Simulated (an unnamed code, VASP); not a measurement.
# Cross-check of CuS2 between VASP and the unnamed code, part 2 of 2

One calculation is typed for both programs; each brings its own data sets. How far apart do they land? Of the first pair: The structure shown is the start of the unnamed-code relaxation below; VASP solves that cell, so the two are compared at the walk's first step.

VASP 6.6.1 and the unnamed code.

So far: Set-up; the unnamed code: relaxation, PBEsol with D3(BJ); VASP: single point, PBEsol with D3(BJ), start cell, pair 1.

### 4. Side by side

Known differences besides the potentials themselves: the data sets hold 62 valence electrons in the unnamed code (on its default PAW (the set named soft_2) files) and 46 in VASP; the cutoff is 420 eV in the unnamed code and 520 eV in VASP; the unnamed code makes its cores anew for this functional, VASP keeps those of its PBE data sets. Total energies have different zeros and are not compared.

Forces (eV/Å; atoms numbered as in POSCAR):

| atom | unnamed code x, y, z | VASP x, y, z |
| --- | --- | --- |
| S1 | 0.273, -0.341, -0.215 | 0.196, -0.262, -0.251 |
| S2 | -0.273, -0.341, -0.215 | -0.196, -0.262, -0.251 |
| S3 | 0.273, 0.341, 0.215 | 0.196, 0.262, 0.251 |
| S4 | -0.273, 0.341, 0.215 | -0.196, 0.262, 0.251 |
| Cu5 | 0.000, 0.000, 0.000 | 0.000, 0.000, 0.000 |
| Cu6 | 0.000, 0.000, 0.000 | 0.000, 0.000, 0.000 |

The forces differ by 55 meV/Å r.m.s., which is 28.0 % of the r.m.s. force of 0.195 eV/Å (both taken over all components). Where the cell holds vacuum, a pressure given here is an average over it and none of the material.

### 5. The unnamed code: relaxation, PBEsol with D3(BJ)

This run makes the geometry at which the two programs are then compared.

The structure compared here is the end of the unnamed-code relaxation.

This is the run of step 2 again, met here at its other cell.

### 6. VASP: single point, PBEsol with D3(BJ), cell relaxed in part, pair 2

The same cell, functional, mesh and smearing now go to VASP, with its own data sets.

INCAR

```
SYSTEM = CuS2
PREC = Accurate
ENCUT = 600
EDIFF = 1E-06
NELM = 120
ISMEAR = -1
SIGMA = 0.05
LREAL = .FALSE.
ALGO = Normal
GGA = PS
IVDW = 12
NBANDS = 29
LASPH = .TRUE.
LORBIT = 11
LWAVE = .FALSE.
LCHARG = .FALSE.
ISIF = 2
GGA_COMPAT = .FALSE.
KPAR = 2
```

POSCAR

```
CuS2
1.0
    5.4733419541      0.0000000000      0.0000000000
    0.0000000000      5.5643421897      0.0000000000
    0.0000000000      0.0000000000     16.0331613390
S Cu
4 2
Direct
    0.6178157374      0.3792159629      0.5275670664
    0.8821842626      0.8792159629      0.5275670664
    0.1178157374      0.1207840371      0.4724329336
    0.3821842626      0.6207840371      0.4724329336
    0.0000000000      0.5000000000      0.5000000000
    0.5000000000      0.0000000000      0.5000000000
```

KPOINTS

```
Automatic mesh
0
Gamma
6 6 1
0 0 0
```

PAW data sets: S and Cu (PBE family, release 64).

Started as:

```bash
$ mpirun -np 2 vasp_std
```

Numbers of over 12 decimals in the logs are rounded to 6 here.

The log of the run:

```text
[banner, memory and clock lines left out]
running    2 mpi-ranks, on    1 nodes
[...]
[... a notice as in an earlier step ...]

 LDA part: xc-table for (Slater+PW92), standard interpolation
 POSCAR, INCAR and KPOINTS ok, starting setup
[...]
entering main loop
       N       E                     dE             d eps       ncg     rms          rms(c)
DAV:   1     0.414208405724E+03    0.41421E+03   -0.16619E+04   928   0.137E+03
DAV:   2     0.513261465495E+02   -0.36288E+03   -0.32570E+03  1104   0.293E+02
DAV:   3    -0.254601403442E+02   -0.76786E+02   -0.75780E+02  1472   0.153E+02
DAV:   4    -0.297329005431E+02   -0.42728E+01   -0.41260E+01  1256   0.411E+01
[...]
DAV:  21    -0.262271660710E+02   -0.10596E-04   -0.56293E-07   697   0.630E-03    0.138E-03
DAV:  22    -0.262271736011E+02   -0.75301E-05   -0.79253E-07   751   0.441E-03    0.150E-03
DAV:  23    -0.262271742724E+02   -0.67130E-06   -0.11012E-07   674   0.325E-03
   1 F= -.26942650E+02 E0= -.26917686E+02  d E =-.499288E-01
```

From OUTCAR (step 6):

```text
 Edisp (eV)   -0.71548

  Total       0.13742     0.01929    -0.07537     0.00000     0.13952     0.00000
  in kB       0.45090     0.06328    -0.24730     0.00000     0.45780     0.00000
  external pressure =        0.09 kB  Pullay stress =        0.00 kB

 POSITION                                       TOTAL-FORCE (eV/Angst)
 -----------------------------------------------------------------------------------
      3.38152      2.11009      8.45857        -0.077686      0.078727     -0.025203
      4.82850      4.89226      8.45857         0.077686      0.078727     -0.025203
      0.64485      0.67208      7.57459        -0.077686     -0.078727      0.025203
      2.09183      3.45425      7.57459         0.077686     -0.078727      0.025203
      0.00000      2.78217      8.01658         0.000000      0.000000      0.000000
      2.73667      0.00000      8.01658         0.000000      0.000000      0.000000
 -----------------------------------------------------------------------------------
    total drift:                                0.000000      0.000000     -0.000000

  FREE ENERGIE OF THE ION-ELECTRON SYSTEM (eV)
  ---------------------------------------------------
  free  energy   TOTEN  =       -26.9426504659 eV

  energy  without entropy=      -26.8927216315  energy(sigma->0) =      -26.91768605

[... 1 part as in an earlier step ...]

[... 2 further parts left out ...]
[key lines of the parts left out:]
E-fermi :  -2.6430
```

### 7. Comparison

What differs besides the data sets and the points named for the pairs above, as far as they apply: the data sets hold 62 valence electrons in the unnamed code (on its default PAW (the set named soft_2) files) and 46 in VASP; the cutoff is 420 eV in the unnamed code and 600 eV in VASP; the unnamed code's pressure holds a Pulay correction, VASP's none. Total energies have different zeros and are not compared.

The two programs side by side:

| quantity | unnamed code | VASP | difference |
| --- | --- | --- | --- |
| pressure (GPa) | 0.00 | 0.01 | -0.01 |

Forces (eV/Å; atoms numbered as in POSCAR):

| atom | unnamed code x, y, z | VASP x, y, z |
| --- | --- | --- |
| S1 | -0.003, 0.001, 0.001 | -0.078, 0.079, -0.025 |
| S2 | 0.003, 0.001, 0.001 | 0.078, 0.079, -0.025 |
| S3 | -0.003, -0.001, -0.001 | -0.078, -0.079, 0.025 |
| S4 | 0.003, -0.001, -0.001 | 0.078, -0.079, 0.025 |
| Cu5 | 0.000, 0.000, 0.000 | 0.000, 0.000, 0.000 |
| Cu6 | 0.000, 0.000, 0.000 | 0.000, 0.000, 0.000 |

The forces differ by 52 meV/Å r.m.s., where the r.m.s. force is 0.002 eV/Å in the unnamed code and 0.053 eV/Å in VASP: the atoms lie near their places of rest in the unnamed code, so a percentage would say little (all taken over all components). Where the cell holds vacuum, a pressure given here is an average over it and none of the material.

### 8. What came out

```
r.m.s. force difference (single point, PBEsol with D3(BJ), start cell, pair 1)           : 55 meV/Å
r.m.s. force difference (single point, PBEsol with D3(BJ), cell relaxed in part, pair 2) : 52 meV/Å
```

The r.m.s. force difference is 55 meV/Å (single point, PBEsol with D3(BJ), start cell, pair 1), beyond the 12 meV/Å picked in this series as the mark of a large difference. The data sets hold unlike numbers of valence electrons (62 in the unnamed code and 46 in VASP), so part of the differences may come from the potentials. What causes the difference of the single point, PBEsol with D3(BJ), start cell, pair 1 pair stays open here. What causes the difference of the single point, PBEsol with D3(BJ), cell relaxed in part, pair 2 pair stays open here. How closely two codes agree says nothing of how well the functional describes the real material.

[Lines on the potential files, build, host, timing and source positions are cut from VASP's logs without a mark.]

[Logs are printed without paths, hosts, clocks, repeated set-up lines and the standing remarks that a program may print on its own settings, such as how far it seeks lower states.]

[Hosts, paths, dates, database ids (printed as entryN), source tags and the programs' standing remarks are cut or masked in the printed files.]

[VASP runs that did not converge can be left out without a line of their own.]
